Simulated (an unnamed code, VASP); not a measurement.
## H4C in two plane-wave programs

One calculation is typed for both programs; each brings its own data sets. How far apart do they land? The cell is taken from a series of runs on this material, whose earlier steps may have relaxed, scaled, displaced or heated it; both programs get it as it stands.

Main program and level: unnamed code; plane waves, with VASP 6.6.1 beside it; LDA.

## (1) Set-up

It takes space group I-43m (No. 217, cubic). Conventional cell: a = 4.294 Å, b = 4.294 Å, c = 4.294 Å, α = 90.00°, β = 90.00°, γ = 90.00°. H has 1 C at 1.10 Å nearest. Nearest to C lie 4 H at 1.10 Å. Farther neighbours are not listed.

Structure file:

```xyz
5
Lattice="-2.1470 2.1470 2.1470 2.1470 -2.1470 2.1470 2.1470 2.1470 -2.1470" Properties=species:S:1:pos:R:3 pbc="T T T"
H     1.5118    1.5118   -1.5118
H    -1.5118    1.5118    1.5118
H     1.5118   -1.5118    1.5118
H     0.6353    0.6353    0.6353
C     0.0000    0.0000    0.0000
```

## (2) VASP: zone-centre phonons, LDA

Second derivatives magnify differences that forces hide, and they need a tight electronic threshold.

Lines of VASP's logs that name or quote its potential files are left out.

File INCAR:

```
SYSTEM = H4C
PREC = Accurate
ENCUT = 600
EDIFF = 1E-08
NELM = 120
ISMEAR = 0
SIGMA = 0.01
LREAL = .FALSE.
ALGO = Normal
GGA = PW92
NBANDS = 10
LORBIT = 11
LWAVE = .FALSE.
LCHARG = .FALSE.
ISIF = 2
IBRION = 8
LEPSILON = .TRUE.
LASPH = .TRUE.
GGA_COMPAT = .FALSE.
EFERMI = MIDGAP
KPAR = 2
```

File POSCAR:

```
H4C
1.0
   -2.1470291342      2.1470291342      2.1470291342
    2.1470291342     -2.1470291342      2.1470291342
    2.1470291342      2.1470291342     -2.1470291342
H C
4 1
Direct
    0.0000000000      0.0000000000      0.7041135674
    0.7041135674      0.0000000000      0.0000000000
    0.0000000000      0.7041135674      0.0000000000
    0.2958864326      0.2958864326      0.2958864326
    0.0000000000      0.0000000000      0.0000000000
```

File KPOINTS:

```
Automatic mesh
0
Gamma
8 8 8
0 0 0
```

PAW data sets: H and C (LDA family, release 64).

Launch:

```sh
> mpirun -np 2 vasp_std
```

Numbers of over 12 decimals in the logs are rounded to 6 here.

Output:

```text
[banner, memory and clock lines left out]
running    2 mpi-ranks, on    1 nodes
 distrk:  each k-point on    1 cores,    2 groups
 distr:  one band on    1 cores,    1 groups

 POSCAR found type information on POSCAR H C
 POSCAR found :  2 types and       5 ions
|                                                                             |
|               ----> ADVICE to this user running VASP <----                  |
|                                                                             |
|     You enforced a specific xc type in the INCAR file but a different       |
|     [... a line on the potential file left out ...]
|     I HOPE YOU KNOW WHAT YOU ARE DOING!                                     |
|                                                                             |

 LDA part: xc-table for (Slater(with rela. corr.)+PW92), standard interpolation
 POSCAR, INCAR and KPOINTS ok, starting setup
 FFT: planning ... GRIDC
 FFT: planning ... GRID_SOFT
 FFT: planning ... GRID
 WAVECAR not read
 entering main loop
       N       E                     dE             d eps       ncg     rms          rms(c)
DAV:   1     0.636106991067E+01    0.63611E+01   -0.40163E+03   580   0.755E+02
DAV:   2    -0.267563617937E+02   -0.33117E+02   -0.31838E+02   746   0.117E+02
DAV:   3    -0.283387971755E+02   -0.15824E+01   -0.15803E+01   718   0.274E+01
DAV:   4    -0.283515554895E+02   -0.12758E-01   -0.12755E-01   696   0.278E+00
DAV:   5    -0.283516464151E+02   -0.90926E-04   -0.90925E-04   706   0.216E-01    0.888E+00
DAV:   6    -0.253891215003E+02    0.29625E+01   -0.92633E+00   608   0.146E+01    0.412E+00
DAV:   7    -0.250859865894E+02    0.30313E+00   -0.72414E-01   690   0.494E+00    0.219E+00
DAV:   8    -0.250173821226E+02    0.68604E-01   -0.10353E-01   640   0.205E+00    0.218E-01
DAV:   9    -0.250175081508E+02   -0.12603E-03   -0.16286E-03   642   0.273E-01    0.129E-01
DAV:  10    -0.250178270195E+02   -0.31887E-03   -0.29578E-04   622   0.106E-01    0.205E-02
DAV:  11    -0.250178245155E+02    0.25040E-05   -0.32486E-05   662   0.297E-02    0.575E-03
DAV:  12    -0.250178254384E+02   -0.92294E-06   -0.22043E-06   638   0.106E-02    0.164E-03
DAV:  13    -0.250178253701E+02    0.68269E-07   -0.38491E-07   714   0.292E-03    0.514E-04
DAV:  14    -0.250178253686E+02    0.15514E-08   -0.12754E-08   524   0.881E-04
   1 F= -.25017825E+02 E0= -.25017825E+02  d E =0.000000E+00
 Linear response reoptimize wavefunctions to high precision
DAV:   1    -0.250178253681E+02    0.45395E-09   -0.27636E-09   554   0.319E-04
DAV:   2    -0.250178253681E+02    0.14836E-10   -0.74350E-11   310   0.758E-05
 Linear response G [H, r] |phi>, progress :
  Direction:   1
       N       E                     dE             d eps       ncg     rms
RMM:   1    -0.297224499417E+02   -0.29722E+02    0.29567E+01  1189   0.478E+01
RMM:   2    -0.299489165267E+02   -0.22647E+00   -0.14310E+00   945   0.957E+00
RMM:   3    -0.299621832569E+02   -0.13267E-01   -0.16863E-02   987   0.947E-01
RMM:   4    -0.299622827135E+02   -0.99457E-04   -0.34693E-04  1086   0.126E-01
RMM:   5    -0.299622825126E+02    0.20092E-06   -0.10278E-05  1060   0.170E-02
RMM:   6    -0.299622823172E+02    0.19543E-06   -0.60937E-07  1123   0.265E-03
RMM:   7    -0.299622822814E+02    0.35723E-07    0.51400E-09  1042   0.572E-04
RMM:   8    -0.299622822771E+02    0.43195E-08    0.58691E-08   887   0.226E-04
 Linear response G [H, r] |phi>, progress :
  Direction:   2
       N       E                     dE             d eps       ncg     rms
RMM:   1    -0.296413895725E+02   -0.29641E+02    0.34921E+01  1248   0.480E+01
RMM:   2    -0.297499464068E+02   -0.10856E+00   -0.13888E+00   977   0.955E+00
RMM:   3    -0.297633489311E+02   -0.13403E-01   -0.19105E-02  1005   0.961E-01
RMM:   4    -0.297634620104E+02   -0.11308E-03   -0.36989E-04  1113   0.131E-01
RMM:   5    -0.297634631372E+02   -0.11268E-05   -0.12220E-05  1110   0.188E-02
RMM:   6    -0.297634630633E+02    0.73916E-07   -0.75156E-07  1160   0.316E-03
RMM:   7    -0.297634630325E+02    0.30788E-07   -0.54769E-08  1098   0.719E-04
RMM:   8    -0.297634630296E+02    0.29194E-08   -0.82625E-09   948   0.290E-04
 Linear response G [H, r] |phi>, progress :
  Direction:   3
       N       E                     dE             d eps       ncg     rms
RMM:   1    -0.300900906829E+02   -0.30090E+02    0.29872E+01  1229   0.479E+01
RMM:   2    -0.299829753335E+02    0.10712E+00   -0.14582E+00   969   0.977E+00
RMM:   3    -0.299969910856E+02   -0.14016E-01   -0.18790E-02   982   0.971E-01
RMM:   4    -0.299971284238E+02   -0.13734E-03   -0.40584E-04  1086   0.139E-01
RMM:   5    -0.299971313141E+02   -0.28902E-05   -0.84808E-06  1087   0.183E-02
RMM:   6    -0.299971314066E+02   -0.92599E-07   -0.30278E-07  1141   0.290E-03
RMM:   7    -0.299971314065E+02    0.15996E-09   -0.61135E-09  1037   0.593E-04
 Linear response to external field (no local field effect), progress :
  Direction:   1
       N       E                     dE             d eps       ncg     rms          rms(c)
RMM:   1    -0.146381040681E+00   -0.14638E+00   -0.26187E-01  1259   0.208E+00
RMM:   2    -0.147776080439E+00   -0.13950E-02   -0.14789E-03   938   0.327E-01
RMM:   3    -0.147787754890E+00   -0.11674E-04   -0.14426E-05   969   0.301E-02
[...]
change of polarisation eV/A/(eV/A) component  3 :    -0.033    -0.070     0.294
 dielectric tensor                  component  3 :    -0.151    -0.319     2.343
 Linear response to external field, progress :
  Direction:   1
       N       E                     dE             d eps       ncg     rms          rms(c)
RMM:   1    -0.144562750042E+00   -0.14456E+00   -0.25238E-01  4270   0.208E+00
RMM:   2    -0.145978786726E+00   -0.14160E-02   -0.14627E-03  3090   0.328E-01    0.684E-01
RMM:   3    -0.134240121346E+00    0.11739E-01   -0.80095E-03  3099   0.482E-01    0.360E-01
RMM:   4    -0.138666391628E+00   -0.44263E-02   -0.86485E-03  3197   0.512E-01    0.719E-02
RMM:   5    -0.141007560913E+00   -0.23412E-02   -0.11800E-04  3176   0.797E-02    0.935E-03
RMM:   6    -0.141153522390E+00   -0.14596E-03    0.63893E-07  3277   0.110E-02    0.415E-03
RMM:   7    -0.141199464194E+00   -0.45942E-04    0.45385E-07  3259   0.330E-03    0.546E-04
RMM:   8    -0.141203308277E+00   -0.38441E-05    0.85264E-08  3315   0.823E-04    0.225E-04
RMM:   9    -0.141203830036E+00   -0.52176E-06   -0.66994E-08  3367   0.297E-04    0.341E-05
RMM:  10    -0.141203796854E+00    0.33182E-07   -0.13460E-09  2657   0.546E-05    0.871E-06
 change of polarisation eV/A/(eV/A) component  1 :     0.254    -0.007    -0.007
 dielectric tensor                  component  1 :     2.163    -0.033    -0.032
 Linear response to external field, progress :
  Direction:   2
       N       E                     dE             d eps       ncg     rms          rms(c)
RMM:   1    -0.144561476792E+00   -0.14456E+00   -0.25237E-01  4273   0.208E+00
RMM:   2    -0.145978723266E+00   -0.14172E-02   -0.14624E-03  3086   0.329E-01    0.684E-01
RMM:   3    -0.134242140448E+00    0.11737E-01   -0.80430E-03  3100   0.482E-01    0.360E-01
RMM:   4    -0.138674391029E+00   -0.44323E-02   -0.87445E-03  3201   0.513E-01    0.719E-02
RMM:   5    -0.141008322791E+00   -0.23339E-02   -0.13588E-04  3177   0.797E-02    0.935E-03
RMM:   6    -0.141152854263E+00   -0.14453E-03   -0.91904E-07  3274   0.110E-02    0.415E-03
RMM:   7    -0.141198636595E+00   -0.45782E-04    0.57144E-08  3264   0.329E-03    0.546E-04
RMM:   8    -0.141202475283E+00   -0.38387E-05   -0.98831E-08  3324   0.820E-04    0.222E-04
RMM:   9    -0.141202980795E+00   -0.50551E-06   -0.71169E-08  3366   0.296E-04    0.338E-05
RMM:  10    -0.141202947669E+00    0.33125E-07    0.11796E-08  2620   0.527E-05    0.961E-06
 change of polarisation eV/A/(eV/A) component  2 :     0.003     0.254    -0.035
 dielectric tensor                  component  2 :     0.014     2.163    -0.159
 Linear response to external field, progress :
  Direction:   3
       N       E                     dE             d eps       ncg     rms          rms(c)
RMM:   1    -0.144563003150E+00   -0.14456E+00   -0.25239E-01  4276   0.208E+00
RMM:   2    -0.145978714591E+00   -0.14157E-02   -0.14628E-03  3089   0.329E-01    0.684E-01
RMM:   3    -0.134240610723E+00    0.11738E-01   -0.80260E-03  3104   0.482E-01    0.360E-01
RMM:   4    -0.138669412041E+00   -0.44288E-02   -0.86928E-03  3203   0.513E-01    0.719E-02
RMM:   5    -0.141006444710E+00   -0.23370E-02   -0.11628E-04  3177   0.797E-02    0.935E-03
RMM:   6    -0.141152717325E+00   -0.14627E-03   -0.25753E-08  3277   0.110E-02    0.415E-03
RMM:   7    -0.141198603539E+00   -0.45886E-04    0.41747E-07  3264   0.329E-03    0.547E-04
RMM:   8    -0.141202459058E+00   -0.38555E-05   -0.17774E-08  3320   0.820E-04    0.222E-04
RMM:   9    -0.141202975812E+00   -0.51675E-06   -0.40303E-08  3365   0.296E-04    0.338E-05
RMM:  10    -0.141202947420E+00    0.28392E-07    0.44644E-09  2623   0.520E-05    0.978E-06
 change of polarisation eV/A/(eV/A) component  3 :    -0.004    -0.021     0.254
 dielectric tensor                  component  3 :    -0.017    -0.094     2.163
 Linear response DOF=           2
 Linear response progress:
  Degree of freedom:   1/  2
       N       E                     dE             d eps       ncg     rms          rms(c)
RMM:   1    -0.168286657582E-01   -0.16829E-01    0.44995E-03  6592   0.875E-01
RMM:   2    -0.163922635236E-01    0.43640E-03   -0.54144E-04  4724   0.203E-01    0.155E-01
RMM:   3    -0.163975232154E-01   -0.52597E-05   -0.58350E-04  4852   0.118E-01    0.795E-02
RMM:   4    -0.166720185060E-01   -0.27450E-03   -0.14359E-04  4985   0.493E-02    0.309E-02
RMM:   5    -0.168744263953E-01   -0.20241E-03   -0.21181E-05  5059   0.195E-02    0.336E-03
RMM:   6    -0.168843244059E-01   -0.98980E-05   -0.59368E-06  5103   0.405E-03    0.566E-04
RMM:   7    -0.168844513888E-01   -0.12698E-06    0.22342E-07  5298   0.616E-04    0.271E-04
RMM:   8    -0.168830778323E-01    0.13736E-05    0.32462E-07  5070   0.289E-04    0.385E-05
RMM:   9    -0.168831875770E-01   -0.10974E-06   -0.39329E-10  5427   0.478E-05    0.134E-05
RMM:  10    -0.168830903854E-01    0.97192E-07   -0.11731E-08  5441   0.143E-05    0.246E-06
RMM:  11    -0.168830883353E-01    0.20501E-08   -0.24188E-09  5475   0.502E-06    0.105E-06
 first order change of Fermi-energy  -0.13126E+01
 force on displaced ion       1 direction 1 : -12.956  -9.229   9.229
 Born effective charge ion    1 direction 1 :   0.062  -0.040   0.040
 Linear response progress:
  Degree of freedom:   2/  2
       N       E                     dE             d eps       ncg     rms          rms(c)
RMM:   1    -0.128289395891E+00   -0.12829E+00    0.14139E-01  3700   0.247E+00
RMM:   2    -0.125770107802E+00    0.25193E-02   -0.35243E-03  2941   0.457E-01    0.238E-01
RMM:   3    -0.125405250255E+00    0.36486E-03   -0.10131E-03  3039   0.187E-01    0.119E-01
RMM:   4    -0.126141759508E+00   -0.73651E-03   -0.76748E-04  2931   0.157E-01    0.165E-02
RMM:   5    -0.126063971063E+00    0.77788E-04   -0.10524E-05  3154   0.238E-02    0.190E-03
RMM:   6    -0.126070009208E+00   -0.60381E-05    0.15744E-08  3215   0.261E-03    0.535E-04
RMM:   7    -0.126069664325E+00    0.34488E-06   -0.65682E-08  3179   0.769E-04    0.127E-04
RMM:   8    -0.126071056538E+00   -0.13922E-05   -0.48084E-09  3146   0.174E-04    0.514E-05
RMM:   9    -0.126070979874E+00    0.76664E-07   -0.51544E-09  3260   0.590E-05    0.633E-06
RMM:  10    -0.126070972469E+00    0.74048E-08    0.13475E-09  3357   0.126E-05    0.359E-06
 first order change of Fermi-energy   0.25826E+00
 force on displaced ion       5 direction 1 : -48.490  -0.000   0.000
 Born effective charge ion    5 direction 1 :  -0.249   0.000   0.000
 Born effective charges drift removed
 Linear response finished
```

(Continued in part 2 of 3.)

[Lines on the potential files, build, host, timing and source positions are cut from VASP's logs without a mark.]

[Logs are printed without paths, hosts, clocks, repeated set-up lines and the standing remarks that a program may print on its own settings, such as how far it seeks lower states.]

[Hosts, paths, dates, database ids (printed as entryN), source tags and the programs' standing remarks are cut or masked in the printed files.]

[VASP runs that did not converge can be left out without a line of their own.]
